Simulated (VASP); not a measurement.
# How k-mesh and number of MPI ranks change a VASP run on Ga2O3, part 3 of 3

Aim: find what the k-mesh and number of MPI ranks change for Ga2O3, and what they cost. The series runs use LDA. The start is a cell from a database of measured crystal structures.

VASP 6.6.1; LDA; plane waves and PAW (Ga_d, O).

Still holding for the runs below: Spin-orbit coupling is off here; it would split degenerate levels.

So far. Step 9 (K-mesh: 14 7 14): Against the run before the energy stays within 0.01 meV an atom and the pressure within 0.01 GPa, after 15 cycles in 2.2 min.

### 11. Number of MPI ranks: 1 ranks

This step: LDA; plane waves and PAW (Ga_d, O) (VASP 6.6.1).

The same run on more MPI ranks shows how well it scales.

Contents of INCAR:

```
SYSTEM = Ga2O3
PREC = Accurate
ENCUT = 520
EDIFF = 1E-06
NELM = 100
ISMEAR = -1
SIGMA = 0.05
LREAL = .FALSE.
ALGO = Normal
GGA = CA
NBANDS = 54
LORBIT = 11
LWAVE = .FALSE.
LCHARG = .FALSE.
ISIF = 2
```

Contents of POSCAR:

```
Ga2O3
1.0
    0.0000000000      3.0371000000      0.0000000000
   -1.3859888959      0.0000000000      5.6300087380
    6.1070000000     -1.5185500000      0.0000000000
Ga O
4 6
Direct
    0.0905000000      0.7946000000      0.1810000000
    0.9095000000      0.2054000000      0.8190000000
    0.6586600000      0.3140200000      0.3173200000
    0.3413400000      0.6859800000      0.6826800000
    0.1645000000      0.1098000000      0.3290000000
    0.8355000000      0.8902000000      0.6710000000
    0.1733000000      0.5632000000      0.3466000000
    0.8267000000      0.4368000000      0.6534000000
    0.4959000000      0.2566000000      0.9918000000
    0.5041000000      0.7434000000      0.0082000000
```

Contents of KPOINTS:

```
Automatic mesh
0
Gamma
7 4 7
0 0 0
```

PAW data sets: Ga_d and O (PBE family, release 64).

Started as:

```
$ mpirun -np 1 vasp_std
```

What it wrote:

```text
[banner, memory and clock lines left out]
running    1 mpi-ranks, on    1 nodes
 distrk:  each k-point on    1 cores,    1 groups
 distr:  one band on    1 cores,    1 groups

 POSCAR found type information on POSCAR GaO
 POSCAR found :  2 types and      10 ions
 [... a notice as in an earlier step ...]

 LDA part: xc-table for (Slater(with rela. corr.)+CA(PZ))
 , standard interpolation
 POSCAR, INCAR and KPOINTS ok, starting setup
 FFT: planning ... GRIDC
 FFT: planning ... GRID_SOFT
 FFT: planning ... GRID
 WAVECAR not read
 entering main loop
       N       E                     dE             d eps       ncg     rms          rms(c)
[... 6 cycles as in an earlier step ...]
DAV:   7    -0.687611253856E+02   -0.55193E-01   -0.30940E+00  7154   0.965E+00    0.334E+00
DAV:   8    -0.686582188858E+02    0.10291E+00   -0.65804E-01  9376   0.747E+00    0.144E+00
[... 3 cycles as in an earlier step ...]
DAV:  12    -0.686179270687E+02    0.57828E-04   -0.68186E-04  8998   0.348E-01    0.210E-02
DAV:  13    -0.686179269931E+02    0.75628E-07   -0.10075E-04  8916   0.844E-02    0.557E-03
DAV:  14    -0.686179284672E+02   -0.14741E-05   -0.16880E-05  7900   0.608E-02    0.755E-03
[... 1 cycle as in an earlier step ...]
   1 F= -.68617928E+02 E0= -.68617928E+02  d E =-.280132E-10
```

Run time: 2.2 min. Hardware: 1 MPI rank of Intel Xeon 6975P-C (Granite Rapids), shared host; peak memory 0.35 GiB.

Parts of OUTCAR (step 11):

```text
   NELECT =      88.0000    total number of electrons

 E-fermi :   4.6896

 k-point     1 :       0.0000    0.0000    0.0000
  band No.  band energies     occupation
    ...
     40       2.8435      2.00000
     41       2.8603      2.00000
     42       3.0458      2.00000
     43       3.2421      2.00000
     44       3.5096      2.00000
     45       5.8725      0.00000
     46       9.0879      0.00000
     47      10.0743      0.00000
     48      10.1617      0.00000
     49      11.1292      0.00000
    ...

  Total       -1.7229356     -1.6733211     -2.0895593      0.0000000      0.0000000      0.0048642
  in kB      -26.4352581    -25.6740142    -32.0604195      0.0000000      0.0000000      0.0746327
  external PRESSURE =     -28.0565640 kB  Pullay stress =       0.0000000 kB

 POSITION                                       TOTAL-FORCE (eV/Angst)
 -----------------------------------------------------------------------------------
      0.00406      0.00000      4.47360         0.040542      0.000000      0.053995
      4.71695      1.51855      1.15640        -0.040542      0.000000     -0.053995
      1.50265      1.51855      1.76794        -0.015474     -0.000000      0.043656
      3.21837      0.00000      3.86207         0.015474      0.000000     -0.043656
      1.85702     -0.00000      0.61817        -0.036597      0.000000     -0.035011
      2.86399      1.51855      5.01183         0.036597     -0.000000      0.035011
      1.33610     -0.00000      3.17082         0.049573     -0.000000     -0.053608
      3.38491      1.51855      2.45919        -0.049573      0.000000      0.053608
      5.70128      0.00000      1.44466         0.081593      0.000000      0.000159
     -0.98027      1.51855      4.18535        -0.081593      0.000000     -0.000159
 -----------------------------------------------------------------------------------
    total drift:                                0.000000     -0.000000     -0.000000

[... 9 parts as in an earlier step ...]

[... 10 further parts left out ...]
```

A gap read on the k-mesh alone can miss the band edges.

Numbers from this step:

* irreducible k points: 60
* free energy (TOTEN): -68.6179 eV
* Fermi energy: 4.690 eV
* pressure: -2.806 GPa
* valence top at k: 0.1429, 0.5, 0.4286
* gap on the k-mesh: 2.343 eV

The series starts at -6.8618 eV an atom and -2.81 GPa, after 15 cycles in 2.2 min.

### 12. Number of MPI ranks: 2 ranks

Changes to INCAR since step 11:

```diff
@@ -14,2 +14,3 @@
 LCHARG = .FALSE.
+KPAR = 2
 ISIF = 2
```

POSCAR is that of step 11.

KPOINTS is that of step 11.

Started as:

```
$ mpirun -np 2 vasp_std
```

What it wrote:

```text
[banner, memory and clock lines left out]
running    2 mpi-ranks, on    1 nodes
[...]
[... a notice as in an earlier step ...]

 LDA part: xc-table for (Slater(with rela. corr.)+CA(PZ))
 , standard interpolation
 POSCAR, INCAR and KPOINTS ok, starting setup
[...]
entering main loop
       N       E                     dE             d eps       ncg     rms          rms(c)
[... 6 cycles as in an earlier step ...]
DAV:   7    -0.687611253855E+02   -0.55193E-01   -0.30940E+00  7154   0.965E+00    0.334E+00
[... 2 cycles as in an earlier step ...]
DAV:  10    -0.686178358021E+02   -0.81418E-03   -0.24701E-02  8536   0.106E+00    0.116E-01
[... 2 cycles as in an earlier step ...]
DAV:  13    -0.686179269930E+02    0.75790E-07   -0.10075E-04  8916   0.844E-02    0.557E-03
DAV:  14    -0.686179284673E+02   -0.14743E-05   -0.16880E-05  7900   0.608E-02    0.755E-03
DAV:  15    -0.686179277562E+02    0.71117E-06   -0.18851E-06  4668   0.246E-02
   1 F= -.68617928E+02 E0= -.68617928E+02  d E =-.280132E-10
```

The job ended after 68 s (2 MPI ranks; peak memory 0.67 GiB; 2.2 min of CPU time).

From OUTCAR (step 12):

```text
  Total       -1.7229356     -1.6733211     -2.0895592      0.0000000      0.0000000      0.0048642
  in kB      -26.4352578    -25.6740153    -32.0604186      0.0000000      0.0000000      0.0746328
  external PRESSURE =     -28.0565639 kB  Pullay stress =       0.0000000 kB

 POSITION                                       TOTAL-FORCE (eV/Angst)
 -----------------------------------------------------------------------------------
      0.00406      0.00000      4.47360         0.040542      0.000000      0.053995
      4.71695      1.51855      1.15640        -0.040542      0.000000     -0.053995
      1.50265      1.51855      1.76794        -0.015474      0.000000      0.043656
      3.21837      0.00000      3.86207         0.015474     -0.000000     -0.043656
      1.85702     -0.00000      0.61817        -0.036597      0.000000     -0.035011
      2.86399      1.51855      5.01183         0.036597      0.000000      0.035011
      1.33610     -0.00000      3.17082         0.049573      0.000000     -0.053608
      3.38491      1.51855      2.45919        -0.049573      0.000000      0.053608
      5.70128      0.00000      1.44466         0.081593      0.000000      0.000159
     -0.98027      1.51855      4.18535        -0.081593     -0.000000     -0.000159
 -----------------------------------------------------------------------------------
    total drift:                                0.000000     -0.000000     -0.000000

  energy  without entropy=      -68.6179277561  energy(sigma->0) =      -68.61792776

[... 3 parts as in an earlier step ...]

[... 1 further part left out ...]
[key lines of the parts left out:]
E-fermi :   4.6896
```

Against the first of the series the energy stays within 0.01 meV an atom and the pressure within 0.01 GPa, after 15 cycles in 68 s.

### 13. Number of MPI ranks: 4 ranks

Changes to INCAR since step 12:

```diff
@@ -14,3 +14,3 @@
 LCHARG = .FALSE.
-KPAR = 2
+KPAR = 4
 ISIF = 2
```

POSCAR is that of step 12.

KPOINTS is that of step 12.

Started as:

```
$ mpirun -np 4 vasp_std
```

What it wrote:

```text
[banner, memory and clock lines left out]
running    4 mpi-ranks, on    1 nodes
[...]
[... a notice as in an earlier step ...]

 LDA part: xc-table for (Slater(with rela. corr.)+CA(PZ))
 , standard interpolation
 POSCAR, INCAR and KPOINTS ok, starting setup
[...]
entering main loop
       N       E                     dE             d eps       ncg     rms          rms(c)
[... 6 cycles as in an earlier step ...]
DAV:   7    -0.687611253852E+02   -0.55193E-01   -0.30940E+00  7154   0.965E+00    0.334E+00
DAV:   8    -0.686582188860E+02    0.10291E+00   -0.65804E-01  9376   0.747E+00    0.144E+00
DAV:   9    -0.686170216270E+02    0.41197E-01   -0.15954E-01  9454   0.505E+00    0.295E-01
[... 3 cycles as in an earlier step ...]
DAV:  13    -0.686179269931E+02    0.75725E-07   -0.10075E-04  8916   0.844E-02    0.557E-03
DAV:  14    -0.686179284674E+02   -0.14743E-05   -0.16880E-05  7900   0.608E-02    0.755E-03
DAV:  15    -0.686179277562E+02    0.71120E-06   -0.18851E-06  4668   0.246E-02
   1 F= -.68617928E+02 E0= -.68617928E+02  d E =-.280132E-10
```

Wall time 37 s (4 MPI ranks); peak memory 1.4 GiB; 2.4 min of CPU time.

Parts of OUTCAR (step 13):

```text
  Total       -1.7229356     -1.6733210     -2.0895592      0.0000000      0.0000000      0.0048642
  in kB      -26.4352575    -25.6740132    -32.0604188      0.0000000      0.0000000      0.0746329
  external PRESSURE =     -28.0565631 kB  Pullay stress =       0.0000000 kB

 POSITION                                       TOTAL-FORCE (eV/Angst)
 -----------------------------------------------------------------------------------
      0.00406      0.00000      4.47360         0.040542     -0.000000      0.053995
      4.71695      1.51855      1.15640        -0.040542      0.000000     -0.053995
      1.50265      1.51855      1.76794        -0.015474     -0.000000      0.043656
      3.21837      0.00000      3.86207         0.015474      0.000000     -0.043656
      1.85702     -0.00000      0.61817        -0.036597     -0.000000     -0.035011
      2.86399      1.51855      5.01183         0.036597      0.000000      0.035011
      1.33610     -0.00000      3.17082         0.049573     -0.000000     -0.053608
      3.38491      1.51855      2.45919        -0.049573      0.000000      0.053608
      5.70128      0.00000      1.44466         0.081593      0.000000      0.000159
     -0.98027      1.51855      4.18535        -0.081593      0.000000     -0.000159
 -----------------------------------------------------------------------------------
    total drift:                                0.000000     -0.000000     -0.000000

[... 4 parts as in an earlier step ...]

[... 1 further part left out ...]
[key lines of the parts left out:]
E-fermi :   4.6896
```

Against the first of the series the energy stays within 0.01 meV an atom and the pressure within 0.01 GPa, after 15 cycles in 37 s.

### 14. Number of MPI ranks: 8 ranks

Changes to INCAR since step 13:

```diff
@@ -14,3 +14,3 @@
 LCHARG = .FALSE.
-KPAR = 4
+KPAR = 8
 ISIF = 2
```

POSCAR is that of step 13.

KPOINTS is that of step 13.

Started as:

```
$ mpirun -np 8 vasp_std
```

What it wrote:

```text
[... set-up lines as in an earlier step ...]
 entering main loop
       N       E                     dE             d eps       ncg     rms          rms(c)
[... 15 cycles as in an earlier step ...]
   1 F= -.68617928E+02 E0= -.68617928E+02  d E =-.280132E-10
```

The job ended after 23 s (8 MPI ranks; peak memory 2.9 GiB).

OUTCAR, selected parts (step 14):

```text
[... 6 parts as in an earlier step ...]

[... 1 further part left out ...]
[key lines of the parts left out:]
E-fermi :   4.6896
```

Against the first of the series the energy stays within 0.01 meV an atom and the pressure within 0.01 GPa, after 15 cycles in 23 s.

### 15. The number of MPI ranks series as a table

This step: convergence of LDA results with the layout; plane waves and PAW (VASP 6.6.1).

No new run; the numbers come from the runs before.

Differences are taken from the run with 1 ranks. Results of the series, by row:

```
setting     status  energy less the reference (meV/atom)  pressure (GPa)  largest force difference (meV/Å)  gap (eV)  SCF cycles  wall time (s)
1 ranks  converged                                     0          -2.806                                 0     2.343          15            132
2 ranks  converged                                     0          -2.806                                 0     2.343          15             68
4 ranks  converged                                     0          -2.806                                 0     2.343          15             37
8 ranks  converged                                     0          -2.806                                 0     2.343          15             23
```

### 16. Results

- k-mesh from which the energy stays within 10 meV/atom of the reference: 4 2 4
- k-mesh from which the energy stays within 1 meV/atom of the reference: 5 3 5
- k-mesh from which the pressure stays within 0.2 GPa of the reference: 3 2 3
- spread of the pressure over the k-mesh: 1.65 GPa
- spread of the energy over the k-mesh: 205 meV/atom
- wall time from fewest to most ranks: 2.2 min to 23 s

What this shows: From 5 3 5 on, the energy stays within 1 meV an atom of the reference, at 9.1 % of its time. The pressure holds within 0.2 GPa from 3 2 3 on. On 8 ranks the run uses the cores at 72 % of the efficiency of 1. Differences are taken from the run with 14 7 14, which is itself not the exact limit. Going from 1 ranks to 8 ranks shortens the run by a factor of 5.7; on a shared host such times are rough. The run at 2 1 2 is over 30 meV an atom or 2 GPa off and describes the material poorly.

[Lines on the potential files, build, host, timing and source positions are cut from VASP's logs without a mark.]

[Logs are printed without paths, hosts, clocks, repeated set-up lines and the standing remarks that a program may print on its own settings, such as how far it seeks lower states.]

[Hosts, paths, dates, database ids (printed as entryN), source tags and the programs' standing remarks are cut or masked in the printed files.]

[A measured line is paired with the nearest computed mode of its activity, which favours agreement.]

[In band tables of VASP the shares of atoms and orbitals are scaled to a sum of 1 inside the atoms' spheres.]
